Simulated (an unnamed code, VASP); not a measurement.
# Cross-check of WS2 (Tungstenite) between VASP and the unnamed code, part 2 of 3

Wanted: the spread between two codes on one cell, functional and k mesh. The cell is taken from a series of runs on this material, whose earlier steps may have relaxed, scaled, displaced or heated it; both programs get it as it stands.

VASP 6.6.1 and the unnamed code.

So far: The structure; the unnamed code: zone-centre phonons, PBE.

## Step 3: VASP: zone-centre phonons, PBE

Level of this step: PBE, no spin polarisation; plane waves and PAW (W, S) (VASP).

The same cell, functional and mesh now go to VASP, with its own data sets.

Lines of VASP's logs that name or quote its potential files are left out.

File INCAR:

```
SYSTEM = WS2
PREC = Accurate
ENCUT = 600
EDIFF = 1E-08
NELM = 120
ISMEAR = 0
SIGMA = 0.01
LREAL = .FALSE.
ALGO = Normal
GGA = PE
NBANDS = 24
LASPH = .TRUE.
LORBIT = 11
LWAVE = .FALSE.
LCHARG = .FALSE.
ISIF = 2
IBRION = 8
LEPSILON = .TRUE.
GGA_COMPAT = .FALSE.
EFERMI = MIDGAP
KPAR = 2
```

File POSCAR:

```
WS2
1.0
    3.1878313964      0.0000000000      0.0000000000
   -1.5939156982      2.7607429723      0.0000000000
    0.0000000000      0.0000000000     14.8301661936
W S
2 4
Direct
    0.3333333334      0.6666666668      0.2500000000
    0.6666666668      0.3333333334      0.7500000000
    0.3333333334      0.6666666668      0.6440595588
    0.6666666668      0.3333333334      0.1440595588
    0.3333333334      0.6666666668      0.8559404412
    0.6666666668      0.3333333334      0.3559404412
```

File KPOINTS:

```
Automatic mesh
0
Gamma
9 9 2
0 0 0
```

Potentials, in the order of the species: W and S (PBE family, release 64).

The run is started by

```console
mpirun -np 2 vasp_std
```

Log:

```text
[banner, memory and clock lines left out]
running    2 mpi-ranks, on    1 nodes
 distrk:  each k-point on    1 cores,    2 groups
 distr:  one band on    1 cores,    1 groups

 POSCAR found type information on POSCAR W S
 POSCAR found :  2 types and       6 ions
 LDA part: xc-table for (Slater+PW92), standard interpolation
 POSCAR, INCAR and KPOINTS ok, starting setup
 FFT: planning ... GRIDC
 FFT: planning ... GRID_SOFT
 FFT: planning ... GRID
 WAVECAR not read
 entering main loop
       N       E                     dE             d eps       ncg     rms          rms(c)
DAV:   1     0.223995350610E+03    0.22400E+03   -0.17134E+04  1152   0.146E+03
DAV:   2    -0.309640150833E+02   -0.25496E+03   -0.24709E+03  1608   0.293E+02
DAV:   3    -0.499987127791E+02   -0.19035E+02   -0.18906E+02  1560   0.776E+01
DAV:   4    -0.504197336601E+02   -0.42102E+00   -0.42018E+00  1528   0.128E+01
DAV:   5    -0.504319925409E+02   -0.12259E-01   -0.12252E-01  1608   0.201E+00    0.382E+01
DAV:   6    -0.478927132793E+02    0.25393E+01   -0.12283E+01  1696   0.172E+01    0.172E+01
DAV:   7    -0.475877432674E+02    0.30497E+00   -0.33076E+00  1576   0.105E+01    0.875E+00
DAV:   8    -0.474674777829E+02    0.12027E+00   -0.42212E-01  1584   0.406E+00    0.124E+00
DAV:   9    -0.474625977622E+02    0.48800E-02   -0.63098E-02  1616   0.134E+00    0.486E-01
DAV:  10    -0.474615369154E+02    0.10608E-02   -0.13082E-02  1600   0.662E-01    0.373E-01
DAV:  11    -0.474617163673E+02   -0.17945E-03   -0.18546E-03  1624   0.266E-01    0.109E-01
DAV:  12    -0.474617599083E+02   -0.43541E-04   -0.60978E-04  1576   0.154E-01    0.570E-02
DAV:  13    -0.474617759247E+02   -0.16016E-04   -0.49876E-05  1568   0.465E-02    0.208E-02
DAV:  14    -0.474617770866E+02   -0.11619E-05   -0.37973E-06  1432   0.124E-02    0.391E-03
DAV:  15    -0.474617773431E+02   -0.25644E-06   -0.59794E-07  1512   0.514E-03    0.396E-03
DAV:  16    -0.474617774724E+02   -0.12932E-06   -0.80790E-08  1656   0.138E-03    0.238E-03
DAV:  17    -0.474617775699E+02   -0.97491E-07   -0.58009E-08  1360   0.165E-03    0.243E-04
DAV:  18    -0.474617775467E+02    0.23126E-07   -0.16960E-09   888   0.294E-04    0.165E-04
DAV:  19    -0.474617775390E+02    0.77730E-08   -0.79994E-10   864   0.185E-04
   1 F= -.47461778E+02 E0= -.47461778E+02  d E =0.000000E+00
 Linear response reoptimize wavefunctions to high precision
DAV:   1    -0.474617775407E+02   -0.17344E-08   -0.62959E-10   960   0.134E-04
DAV:   2    -0.474617775407E+02   -0.28649E-10   -0.16198E-10   856   0.909E-05
 Linear response G [H, r] |phi>, progress :
  Direction:   1
       N       E                     dE             d eps       ncg     rms
RMM:   1    -0.188210037948E+03   -0.18821E+03   -0.16915E+02  2994   0.960E+01
RMM:   2    -0.151478005170E+03    0.36732E+02   -0.21652E+01  1878   0.276E+01
RMM:   3    -0.151962147303E+03   -0.48414E+00   -0.14440E+00  2006   0.473E+00
RMM:   4    -0.151995503839E+03   -0.33357E-01   -0.51667E-02  2037   0.996E-01
RMM:   5    -0.151997412828E+03   -0.19090E-02   -0.41024E-03  2099   0.241E-01
RMM:   6    -0.151997563736E+03   -0.15091E-03   -0.24869E-04  2144   0.647E-02
RMM:   7    -0.151997575228E+03   -0.11493E-04    0.59465E-05  2237   0.210E-02
RMM:   8    -0.151997576396E+03   -0.11675E-05    0.12109E-04  2311   0.956E-03
RMM:   9    -0.151997578853E+03   -0.24574E-05    0.42333E-04  2358   0.658E-03
RMM:  10    -0.151997579696E+03   -0.84273E-06   -0.16803E-05  2299   0.575E-03
RMM:  11    -0.151997579707E+03   -0.11212E-07    0.87918E-05  2006   0.550E-03
RMM:  12    -0.151997579443E+03    0.26363E-06    0.27849E-05  1712   0.539E-03
RMM:  13    -0.151997579523E+03   -0.79538E-07    0.38629E-05  1608   0.538E-03
 Linear response G [H, r] |phi>, progress :
  Direction:   2
       N       E                     dE             d eps       ncg     rms
RMM:   1    -0.193475886285E+03   -0.19348E+03   -0.30656E+02  2944   0.941E+01
RMM:   2    -0.160873932696E+03    0.32602E+02   -0.18766E+01  1919   0.262E+01
RMM:   3    -0.161350158847E+03   -0.47623E+00   -0.13663E+00  1985   0.436E+00
RMM:   4    -0.161384561659E+03   -0.34403E-01   -0.58802E-02  2032   0.101E+00
RMM:   5    -0.161386553475E+03   -0.19918E-02   -0.48414E-03  2098   0.244E-01
RMM:   6    -0.161386731963E+03   -0.17849E-03   -0.82665E-04  2155   0.655E-02
RMM:   7    -0.161386744121E+03   -0.12158E-04   -0.47551E-04  2236   0.211E-02
RMM:   8    -0.161386745426E+03   -0.13047E-05   -0.34094E-04  2285   0.941E-03
RMM:   9    -0.161386745514E+03   -0.87499E-07    0.20094E-05  2345   0.653E-03
RMM:  10    -0.161386743858E+03    0.16555E-05    0.67279E-05  2275   0.573E-03
RMM:  11    -0.161386743572E+03    0.28655E-06    0.63683E-05  1974   0.546E-03
RMM:  12    -0.161386744351E+03   -0.77917E-06    0.92360E-05  1733   0.540E-03
RMM:  13    -0.161386744242E+03    0.10863E-06    0.11072E-04  1637   0.538E-03
 Linear response G [H, r] |phi>, progress :
  Direction:   3
[...]
RMM:  13    -0.414552093346E+01    0.24634E-06   -0.59272E-05  3691   0.577E-04    0.138E-05
RMM:  14    -0.414552165502E+01   -0.72155E-06   -0.56065E-05  2367   0.529E-04    0.534E-06
 change of polarisation eV/A/(eV/A) component  2 :    -0.239     7.736    -0.000
 dielectric tensor                  component  2 :    -0.332    11.725    -0.000
[...]
RMM:  11    -0.107779477620E+00   -0.37082E-07    0.17594E-07  7416   0.608E-05    0.260E-06
RMM:  12    -0.107779484220E+00   -0.66002E-08    0.61261E-08  7002   0.539E-05    0.721E-07
 first order change of Fermi-energy  -0.27164E-03
 force on displaced ion       1 direction 1 : -20.874   0.000  -0.000
 Born effective charge ion    1 direction 1 :  -0.534   0.001   0.000
 Linear response progress:
  Degree of freedom:   2/  4
       N       E                     dE             d eps       ncg     rms          rms(c)
RMM:   1    -0.164724154937E+00   -0.16472E+00   -0.16814E-01  2424   0.154E+00
RMM:   2    -0.146410320986E+00    0.18314E-01   -0.75050E-03  1843   0.426E-01    0.200E-01
RMM:   3    -0.145724297673E+00    0.68602E-03   -0.73997E-04  1931   0.115E-01    0.118E-01
RMM:   4    -0.145603727364E+00    0.12057E-03   -0.48830E-04  1857   0.984E-02    0.444E-02
RMM:   5    -0.145726435586E+00   -0.12271E-03   -0.28757E-05  1997   0.217E-02    0.166E-02
RMM:   6    -0.145771405992E+00   -0.44970E-04   -0.14965E-05  1905   0.124E-02    0.223E-03
RMM:   7    -0.145767934992E+00    0.34710E-05    0.44021E-07  2083   0.221E-03    0.128E-03
RMM:   8    -0.145773379456E+00   -0.54445E-05   -0.83360E-07  2041   0.108E-03    0.297E-04
RMM:   9    -0.145773243372E+00    0.13608E-06    0.28993E-07  2164   0.344E-04    0.883E-05
RMM:  10    -0.145773267583E+00   -0.24211E-07   -0.25591E-07  2229   0.180E-04    0.330E-05
RMM:  11    -0.145773310300E+00   -0.42717E-07   -0.15687E-07  2103   0.110E-04    0.141E-05
RMM:  12    -0.145773286100E+00    0.24200E-07   -0.86398E-08  2206   0.796E-05    0.458E-06
RMM:  13    -0.145773274579E+00    0.11522E-07   -0.91804E-08  2303   0.648E-05    0.404E-06
RMM:  14    -0.145773281745E+00   -0.71667E-08   -0.10954E-07  2144   0.623E-05    0.765E-07
RMM:  15    -0.145773283114E+00   -0.13685E-08   -0.11204E-07  1949   0.588E-05    0.792E-07
RMM:  16    -0.145773282375E+00    0.73906E-09   -0.11923E-07  1604   0.582E-05    0.306E-07
RMM:  17    -0.145773282889E+00   -0.51445E-09   -0.10537E-07  1442   0.581E-05    0.125E-07
RMM:  18    -0.145773282894E+00   -0.45690E-11   -0.12528E-07  1275   0.580E-05    0.950E-08
 first order change of Fermi-energy  -0.87230E-05
 force on displaced ion       1 direction 3 :  -0.000  -0.000 -31.797
 Born effective charge ion    1 direction 3 :   0.000   0.000  -0.160
 Linear response progress:
  Degree of freedom:   3/  4
       N       E                     dE             d eps       ncg     rms          rms(c)
RMM:   1    -0.945959480836E-01   -0.94596E-01    0.10610E-02  9179   0.161E+00
RMM:   2    -0.934518739127E-01    0.11441E-02   -0.25322E-03  6388   0.292E-01    0.125E-01
RMM:   3    -0.937535333223E-01   -0.30166E-03   -0.18509E-04  7107   0.596E-02    0.741E-02
RMM:   4    -0.941692012472E-01   -0.41567E-03   -0.93983E-05  6816   0.410E-02    0.118E-02
RMM:   5    -0.940818733072E-01    0.87328E-04   -0.49337E-06  7300   0.116E-02    0.562E-03
RMM:   6    -0.940587822580E-01    0.23091E-04    0.35731E-06  7398   0.367E-03    0.215E-03
RMM:   7    -0.940806763224E-01   -0.21894E-04   -0.42320E-07  7003   0.204E-03    0.691E-04
RMM:   8    -0.940790756608E-01    0.16007E-05    0.12894E-06  7465   0.596E-04    0.133E-04
RMM:   9    -0.940789568738E-01    0.11879E-06   -0.19700E-07  7976   0.212E-04    0.799E-05
RMM:  10    -0.940785213225E-01    0.43555E-06   -0.40514E-07  7451   0.127E-04    0.210E-05
RMM:  11    -0.940786806032E-01   -0.15928E-06   -0.90572E-07  7675   0.864E-05    0.824E-06
RMM:  12    -0.940787361471E-01   -0.55544E-07   -0.62189E-07  7266   0.735E-05    0.384E-06
RMM:  13    -0.940787346170E-01    0.15301E-08   -0.74384E-07  7424   0.689E-05    0.104E-06
RMM:  14    -0.940787320305E-01    0.25865E-08   -0.76201E-07  5875   0.669E-05    0.407E-07
RMM:  15    -0.940787314897E-01    0.54088E-09   -0.77059E-07  5106   0.666E-05    0.115E-07
RMM:  16    -0.940787313806E-01    0.10901E-09   -0.76507E-07  4544   0.665E-05    0.395E-08
 first order change of Fermi-energy  -0.10684E-04
 force on displaced ion       3 direction 1 : -10.098   0.000  -0.001
 Born effective charge ion    3 direction 1 :   0.263  -0.000  -0.000
 Linear response progress:
  Degree of freedom:   4/  4
       N       E                     dE             d eps       ncg     rms          rms(c)
RMM:   1    -0.155635981168E+00   -0.15564E+00    0.12384E-02  2662   0.168E+00
RMM:   2    -0.150838123078E+00    0.47979E-02   -0.40477E-03  1886   0.340E-01    0.341E-01
RMM:   3    -0.150786025092E+00    0.52098E-04   -0.41034E-04  1966   0.100E-01    0.244E-01
RMM:   4    -0.150988289426E+00   -0.20226E-03   -0.19734E-04  1976   0.541E-02    0.293E-02
RMM:   5    -0.151002285330E+00   -0.13996E-04   -0.29910E-05  1973   0.269E-02    0.126E-02
RMM:   6    -0.150992872572E+00    0.94128E-05   -0.48189E-06  2099   0.911E-03    0.305E-03
RMM:   7    -0.150993143799E+00   -0.27123E-06    0.51500E-06  2135   0.229E-03    0.213E-03
RMM:   8    -0.150995421019E+00   -0.22772E-05    0.75609E-06  2140   0.972E-04    0.111E-03
RMM:   9    -0.151001305067E+00   -0.58840E-05    0.16041E-06  2055   0.915E-04    0.318E-04
RMM:  10    -0.151001955693E+00   -0.65063E-06    0.40546E-06  2221   0.367E-04    0.252E-04
RMM:  11    -0.151003130585E+00   -0.11749E-05   -0.17695E-06  2112   0.457E-04    0.115E-04
RMM:  12    -0.151003746648E+00   -0.61606E-06   -0.43074E-07  2230   0.261E-04    0.817E-05
RMM:  13    -0.151003940406E+00   -0.19376E-06    0.58812E-07  2276   0.165E-04    0.362E-05
RMM:  14    -0.151003980205E+00   -0.39799E-07   -0.16654E-08  2243   0.114E-04    0.108E-05
RMM:  15    -0.151003941489E+00    0.38716E-07    0.71769E-07  2243   0.974E-05    0.594E-06
RMM:  16    -0.151003914841E+00    0.26648E-07    0.84438E-07  2276   0.883E-05    0.318E-06
RMM:  17    -0.151003912432E+00    0.24087E-08    0.92496E-07  2300   0.839E-05    0.110E-06
RMM:  18    -0.151003905165E+00    0.72672E-08    0.69275E-07  1905   0.824E-05    0.531E-07
RMM:  19    -0.151003908182E+00   -0.30171E-08    0.82765E-07  1583   0.816E-05    0.177E-07
RMM:  20    -0.151003905344E+00    0.28380E-08    0.79140E-07  1429   0.816E-05    0.133E-07
RMM:  21    -0.151003907716E+00   -0.23719E-08    0.81205E-07  1402   0.816E-05    0.626E-08
 first order change of Fermi-energy   0.47525E+00
 force on displaced ion       3 direction 3 :   0.000  -0.000 -17.918
 Born effective charge ion    3 direction 3 :   0.000  -0.000   0.080
 Born effective charges drift removed
 Linear response finished
```

[end of part 2 of 3]

[Lines on the potential files, build, host, timing and source positions are cut from VASP's logs without a mark.]

[Logs are printed without paths, hosts, clocks, repeated set-up lines and the standing remarks that a program may print on its own settings, such as how far it seeks lower states.]

[Hosts, paths, dates, database ids (printed as entryN), source tags and the programs' standing remarks are cut or masked in the printed files.]

[VASP runs that did not converge can be left out without a line of their own.]
